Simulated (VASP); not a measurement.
Computed with LDA (Ceperley-Alder, Perdew-Zunger), VASP's LDA PAW potentials (set 64) (plane waves; VASP 6.6.1). For the first row: Settings: 520 eV cut-off, 8×8×8 Γ-centred mesh, Gaussian smearing of 0.050 eV, potentials K_sv Cl.

| system | energy (eV/atom) |
|---|---|
| KCl (rock salt) | -3.7039 |
| K atom | -0.1512 |
| Cl atom | -0.1918 |

Atoms are spin-polarised in a large box without symmetry, with the spin fixed by Hund's rule, and may not be in the lowest state of each functional; no zero-point energy is added.

What is the cohesive energy per atom of KCl?

The references average (1×(-0.1512) + 1×(-0.1918))/2 = -0.1715 eV, so the cohesive energy is -0.1715 − (-3.7039) = 3.532 eV/atom. Measured: 3.370 eV/atom at 0 K (as given by Klaus Doll et al., Physical review. B, Condensed matter (1997), arXiv:cond-mat/9707218; zero-point energy (Debye estimate) added; relative to neutral atoms).
